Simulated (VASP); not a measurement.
# SrGaGe (P-6m2) in VASP: electric field gradients with PBEsol

Aim: the electric field gradients of SrGaGe with PBEsol.

Program: VASP 6.6.1. These are calculated values, not measurements. Logs are shortened: lines on timing, memory, paths and dates and some standing lists are left out, and cuts for length are marked.

## 1. The cell of the first run

Symmetry: P-6m2, No. 187, hexagonal system. The conventional cell has a = 4.269 Å, b = 4.269 Å, c = 4.712 Å, α = 90.00°, β = 90.00°, γ = 120.00°. Sr (site symmetry -6m2) has 6 Ga at 3.41 Å and 6 Ge at 3.41 Å and 6 Sr at 4.27 Å within 4.5 Å. Within 3.5 Å of Ga (site symmetry -6m2) lie 3 Ge at 2.46 Å and 6 Sr at 3.41 Å. Ge (site symmetry -6m2) has 3 Ga at 2.46 Å and 6 Sr at 3.41 Å within 3.5 Å.

## 2. Electric field gradients, PBEsol

INCAR

```
SYSTEM = SrGaGe
  PREC = Accurate
  ENCUT = 520
  EDIFF = 1E-8
  ISMEAR = -1
  SIGMA = 0.05
  LREAL = .FALSE.
  LASPH = .TRUE.
  NELM = 60
  ALGO = Normal
  ISIF = 2
  LWAVE = .FALSE.
  LCHARG = .FALSE.
  GGA = PS
  LEFG = .TRUE.
  NBANDS = 26
```

KPOINTS

```
Automatic mesh
0
G
  8 8 7
  0 0 0
```

POSCAR

```
SrGaGe
1.0
    4.2694062071      0.0000000000      0.0000000000
   -2.1347031036      3.6974142344      0.0000000000
    0.0000000000      0.0000000000      4.7116895000
Sr Ga Ge
1 1 1
Direct
    0.0000000000      0.0000000000      0.0000000000
    0.3333333333      0.6666666667      0.5000000000
    0.6666666667      0.3333333333      0.5000000000
```

Potentials or basis: VASP PAW PBE potentials, release 64 (Sr_sv, Ga_d, Ge_d).

On the command line:

```sh
$ cat potpaw_PBE.64/Sr_sv/POTCAR potpaw_PBE.64/Ga_d/POTCAR potpaw_PBE.64/Ge_d/POTCAR > POTCAR
$ mpirun -np 1 vasp_std > vasp.out
```

OUTCAR:

```text
SYSTEM = SrGaGe
   PREC = Accurate
   ENCUT = 520
   EDIFF = 1E-8
   ISMEAR = -1
   LREAL = .FALSE.
   LASPH = .TRUE.
   NELM = 60
   ISIF = 2
   GGA = PS

 ion  position               nearest neighbor table
   1  0.000  0.000  0.000-   2 3.41   3 3.41   2 3.41   3 3.41   3 3.41   3 3.41   2 3.41   2 3.41
                             3 3.41   3 3.41   2 3.41   2 3.41
   2  0.333  0.667  0.500-   3 2.46   3 2.46   3 2.46   1 3.41   1 3.41   1 3.41   1 3.41   1 3.41
                             1 3.41
   3  0.667  0.333  0.500-   2 2.46   2 2.46   2 2.46   1 3.41   1 3.41   1 3.41   1 3.41   1 3.41
                             1 3.41

  LATTYP: Found a hexagonal cell.
 ALAT       =     4.2694062071
 C/A-ratio  =     1.1035936314

  Lattice vectors:

 A1 = (   4.2694062071,   0.0000000000,   0.0000000000)
 A2 = (  -2.1347031036,   3.6974142344,   0.0000000000)
 A3 = (   0.0000000000,   0.0000000000,   4.7116895000)

Analysis of symmetry for initial positions (statically):
=====================================================================
 Subroutine PRICEL returns:
 Original cell was already a primitive cell.

 Routine SETGRP: Setting up the symmetry group for a
 hexagonal supercell.

 Subroutine GETGRP returns: Found 12 space group operations
 (whereof 12 operations were pure point group operations)
 out of a pool of 24 trial point group operations.

The static configuration has the point symmetry D_3h.

Analysis of symmetry for dynamics (positions and initial velocities):
=====================================================================
 Subroutine PRICEL returns:
 Original cell was already a primitive cell.

 Routine SETGRP: Setting up the symmetry group for a
 hexagonal supercell.

 Subroutine GETGRP returns: Found 12 space group operations
 (whereof 12 operations were pure point group operations)
 out of a pool of 24 trial point group operations.

The dynamic configuration has the point symmetry D_3h.

 Subroutine INISYM returns: Found 12 space group operations
 (whereof 12 operations are pure point group operations),
 and found     1 'primitive' translations

----------------------------------------------------------------------------------------

                                     Primitive cell

  volume of cell :      74.3776

  direct lattice vectors                    reciprocal lattice vectors
     4.269406207  0.000000000  0.000000000     0.234224609  0.135229641  0.000000000
    -2.134703104  3.697414234  0.000000000     0.000000000  0.270459282  0.000000000
     0.000000000  0.000000000  4.711689500     0.000000000  0.000000000  0.212238094

  length of vectors
     4.269406207  4.269406207  4.711689500     0.270459282  0.270459282  0.212238094

  position of ions in fractional coordinates (direct lattice)
     0.000000000  0.000000000  0.000000000
     0.333333333  0.666666667  0.500000000
     0.666666667  0.333333333  0.500000000

  ion indices of the primitive-cell ions
   primitive index   ion index
                 1           1
                 2           2
                 3           3

----------------------------------------------------------------------------------------

 KPOINTS: Automatic mesh

Automatic generation of k-mesh.
 Grid dimensions read from file:
 generate k-points for:    8    8    7

 Generating k-lattice:

  Cartesian coordinates                     Fractional coordinates (reciprocal lattice)
     0.029278076  0.016903705  0.000000000     0.125000000  0.000000000  0.000000000
     0.000000000  0.033807410  0.000000000     0.000000000  0.125000000  0.000000000
     0.000000000  0.000000000  0.030319728     0.000000000  0.000000000  0.142857143

  Length of vectors
     0.033807410  0.033807410  0.030319728

  Shift w.r.t. Gamma in fractional coordinates (k-lattice)
     0.000000000  0.000000000  0.000000000

 Subroutine IBZKPT returns following result:
 ===========================================

 Found     40 irreducible k-points:

 Following reciprocal coordinates:
            Coordinates               Weight
  0.000000  0.000000  0.000000      1.000000
  0.125000 -0.000000  0.000000      6.000000
  0.250000 -0.000000  0.000000      6.000000
  0.375000 -0.000000  0.000000      6.000000
  0.500000 -0.000000  0.000000      3.000000
  0.125000  0.125000  0.000000      6.000000
[... 16 lines left out ...]
  0.250000 -0.000000  0.285714     12.000000
  0.375000 -0.000000  0.285714     12.000000
 [... further k-points ...]
   k-points           NKPTS =     40   k-points in BZ     NKDIM =     40   number of bands    NBANDS=     26
   number of dos      NEDOS =    301   number of ions     NIONS =      3
   total plane-waves  NPLWV =  36864
   dimension x,y,z NGX =    32 NGY =   32 NGZ =   36
   dimension x,y,z NGXF=    64 NGYF=   64 NGZF=   72
   ions per type =               1   1   1
   NGX,Y,Z   is equivalent  to a cutoff of  12.46, 12.46, 12.70 a.u.
   NGXF,Y,Z  is equivalent  to a cutoff of  24.92, 24.92, 25.40 a.u.
 SYSTEM =  SrGaGe
   PREC   = accura    normal or accurate (medium, high low for compatibility)
   ISTART =      0    job   : 0-new  1-cont  2-samecut
   ICHARG =      2    charge: 1-file 2-atom 10-const
   ISPIN  =      1    spin polarized calculation?
   LNONCOLLINEAR =      F non collinear calculations
   LSORBIT =      F    spin-orbit coupling
   LASPH  =      T    aspherical Exc in radial PAW
   ENCUT  =  520.0 eV  38.22 Ry    6.18 a.u.   7.94  7.94  8.76*2*pi/ulx,y,z
   NELM   =     60;   NELMIN=  2; NELMDL= -5     # of ELM steps
   EDIFF  = 0.1E-07   stopping-criterion for ELM
   LREAL  =      F    real-space projection
   EDIFFG = 0.1E-06   stopping-criterion for IOM
   NSW    =      0    number of steps for IOM
   IBRION =     -1    ionic relax: 0-MD 1-quasi-New 2-CG
   NFREE  =      0    steps in history (QN), initial steepest desc. (CG)
   ISIF   =      2    stress and relaxation
   ISYM   =      2    0-nonsym 1-usesym 2-fastsym
   POTIM  = 0.5000    time-step for ionic-motion
   TEBEG  =    0.0;   TEEND  =   0.0 temperature during run
   PSTRESS=    0.0 pullay stress
   NELECT =      37.0000    total number of electrons
   NUPDOWN=      -1.0000    fix difference up-down
   EMIN   =  10.00;   EMAX   =-10.00  energy-range for DOS
   EFERMI =   0.00;   METHOD = LEGACY
   ISMEAR =    -1;   SIGMA  =   0.05  broadening in eV -4-tet -1-fermi 0-gaus
   EFERMI_NEDOS =   21; number of points for ismear=-14 and -15
   IALGO  =     38    algorithm
   IMIX   =      4    mixing-type and parameters
     AMIX     =   0.40;   BMIX     =  1.00
     AMIX_MAG =   1.60;   BMIX_MAG =  1.00
  volume/ion in A,a.u.               =      24.79       167.31
  Fermi-wavevector in a.u.,A,eV,Ry     =   1.297163  2.451283 22.893607  1.682633
  Thomas-Fermi vector in A             =   2.428573
   LORBIT       =      0    0 simple, 1 ext, 2 COOP (PROOUT), +10 PAW based schemes
   GGA     = PS    functional components
   LHFCALC =     F    Hartree Fock is set to
   AEXX    =    0.0000 exact exchange contribution
   IVDW    =     0    specifies the selected vdW correction
   LEPSILON=     F    determine dielectric tensor
   LRPA    =     F    only Hartree local field effects (RPA)
 non-spin polarized calculation
  energy-cutoff  :      520.00
  volume of cell :       74.38
 maximum number of plane-waves:      2022
 NGX is ok and might be reduce to    32
   NGX = 15   NGY = 15   NGZ = 17

 number of electron      37.0000004 magnetization

 Free energy of the ion-electron system (eV)
  ---------------------------------------------------
  ext. energy  EPLUGINS =         0.00000000
  ---------------------------------------------------
  free energy    TOTEN  =       -11.81084994 eV

  energy without entropy =      -11.80034270  energy(sigma->0) =      -11.80559632

 E-fermi :   4.3943     XC(G=0):  -9.9704

 val. band max:        4.3806792763   @ k =   0.1250  -0.0000   0.0000
 cond. band min:       4.4325734540   @ k =   0.3750   0.1250   0.1429
 fundamental gap:      0.0518941777
 Fermi energy:         4.3942684202

 k-point     1 :       0.0000    0.0000    0.0000
  band No.  band energies     occupation
      1     -31.1109      2.00000
      2     -20.1942      2.00000
      3     -20.1942      2.00000
      4     -20.1370      2.00000
      5     -20.1363      2.00000
      6     -20.1363      2.00000
[... 18 lines left out ...]
     25       8.5587      0.00000
     26       8.8860      0.00000

 k-point     2 :       0.1250   -0.0000    0.0000
  band No.  band energies     occupation
      1     -31.1094      2.00000
      2     -20.1946      2.00000
      3     -20.1939      2.00000
      4     -20.1365      2.00000
      5     -20.1365      2.00000
      6     -20.1364      2.00000
[... 18 lines left out ...]
     25       8.5600      0.00000
     26       9.3650      0.00000

 k-point     3 :       0.2500   -0.0000    0.0000
  band No.  band energies     occupation
      1     -31.1056      2.00000
      2     -20.1955      2.00000
      3     -20.1931      2.00000
      4     -20.1371      2.00000
      5     -20.1366      2.00000
      6     -20.1354      2.00000
[... 18 lines left out ...]
     25       8.3743      0.00000
     26      10.0279      0.00000

 k-point     4 :       0.3750   -0.0000    0.0000
  band No.  band energies     occupation
      1     -31.1017      2.00000
      2     -20.1964      2.00000
      3     -20.1922      2.00000
      4     -20.1377      2.00000
      5     -20.1367      2.00000
      6     -20.1343      2.00000
[... 18 lines left out ...]
     25      10.0017      0.00000
     26      11.1785      0.00000
[... 496 lines left out ...]
      1     -31.1082      2.00000
      2     -20.1946      2.00000
      3     -20.1938      2.00000
      4     -20.1367      2.00000
      5     -20.1366      2.00000
      6     -20.1360      2.00000
[... 18 lines left out ...]
     25       9.2403      0.00000
     26       9.8424      0.00000

 k-point    23 :       0.2500   -0.0000    0.2857
  band No.  band energies     occupation
      1     -31.1045      2.00000
      2     -20.1955      2.00000
      3     -20.1930      2.00000
      4     -20.1371      2.00000
      5     -20.1368      2.00000
      6     -20.1349      2.00000
[... 18 lines left out ...]
     25       9.1657      0.00000
     26      10.6126      0.00000

 k-point    24 :       0.3750   -0.0000    0.2857
  band No.  band energies     occupation
      1     -31.1008      2.00000
      2     -20.1965      2.00000
      3     -20.1922      2.00000
      4     -20.1375      2.00000
      5     -20.1371      2.00000
      6     -20.1338      2.00000
[... 18 lines left out ...]
     25      10.4590      0.00000
     26      11.3041      0.00000

 [... further k-points ...]
[... 5 lines left out ...]
  --------------------------------------------------------------------------------------
  -------------------------------------------------------------------------------------
  Total       -0.3329857     -0.3329857     -0.6882559      0.0000000      0.0000000      0.0000000
  in kB       -7.1728852     -7.1728852    -14.8258043      0.0000000      0.0000000      0.0000000
  external PRESSURE =      -9.7238582 kB  Pullay stress =       0.0000000 kB

 VOLUME and BASIS-vectors are now :
 -----------------------------------------------------------------------------
  energy-cutoff  :      520.00
  volume of cell :       74.38
      direct lattice vectors                 reciprocal lattice vectors
     4.269406207  0.000000000  0.000000000     0.234224609  0.135229641  0.000000000
    -2.134703104  3.697414234  0.000000000     0.000000000  0.270459282  0.000000000
     0.000000000  0.000000000  4.711689500     0.000000000  0.000000000  0.212238094

 POSITION                                       TOTAL-FORCE (eV/Angst)
 -----------------------------------------------------------------------------------
      0.00000      0.00000      0.00000        -0.000000     -0.000000      0.000000
     -0.00000      2.46494      2.35584        -0.000000      0.000000      0.000000
      2.13470      1.23247      2.35584         0.000000     -0.000000      0.000000
 -----------------------------------------------------------------------------------
    total drift:                               -0.000003      0.000002      0.000000

  FREE ENERGIE OF THE ION-ELECTRON SYSTEM (eV)
  ---------------------------------------------------
  free  energy   TOTEN  =       -11.8108499350 eV

  energy  without entropy=      -11.8003426969  energy(sigma->0) =      -11.80559632

 Electric field gradients (V/A^2)
---------------------------------------------------------------------
 ion       V_xx      V_yy      V_zz      V_xy      V_xz      V_yz
---------------------------------------------------------------------
   1     -10.236   -10.236    20.473     0.000    -0.000    -0.000
   2      -0.181    -0.182     0.364    -0.001     0.000    -0.000
   3      20.285    20.281   -40.566    -0.003     0.000    -0.000
---------------------------------------------------------------------

 Electric field gradients after diagonalization (V/A^2)
 (convention: |V_zz| > |V_xx| > |V_yy|)
----------------------------------------------------------------------
 ion       V_xx      V_yy      V_zz     asymmetry (V_yy - V_xx)/ V_zz
----------------------------------------------------------------------
   1     -10.236   -10.236    20.473       0.000
   2      -0.183    -0.181     0.364       0.006
   3      20.287    20.279   -40.566       0.000
----------------------------------------------------------------------

           NMR quadrupolar parameters

 Cq : quadrupolar parameter    Cq=e*Q*V_zz/h
 eta: asymmetry parameters     (V_yy - V_xx)/ V_zz
 Q  : nuclear electric quadrupole moment in mb (millibarn)
----------------------------------------------------------------------
 ion       Cq(MHz)       eta       Q (mb)
----------------------------------------------------------------------
   1       0.050       0.000       1.000
   2       0.001       0.006       1.000
   3      -0.098       0.000       1.000
----------------------------------------------------------------------
```

Wall time 40 s (1 thread of AMD EPYC 9R45 (Zen 5), shared host); peak memory 0.21 GiB.

Results:

| Property | Result |
| --- | --- |
| Free energy | -11.8108 eV |
| Pressure | -1.0 GPa |
| Band gap on the k mesh | zero (an odd number of electrons rules out a gap without spin polarisation) |
| Largest electric field gradient by atom | Sr +20.5; Ga +0.4; Ge -40.6 V/Å² |

Stress tensor (GPa, compression positive):
```
-0.72  0.00  0.00
 0.00 -0.72  0.00
 0.00  0.00 -1.48
```

Electric field gradients, principal values (V/Å²):
| atom | least | middle | greatest (by size) |
| --- | --- | --- | --- |
| 1 Sr | -10.236 | -10.236 | 20.473 |
| 2 Ga | -0.181 | -0.183 | 0.364 |
| 3 Ge | 20.279 | 20.287 | -40.566 |

Caveat: without QUAD_EFG the Cq values of the log hold for a quadrupole moment of 1 mb, not for the nuclei; the PAW data sets were made with another functional, which shifts forces and pressure a little.
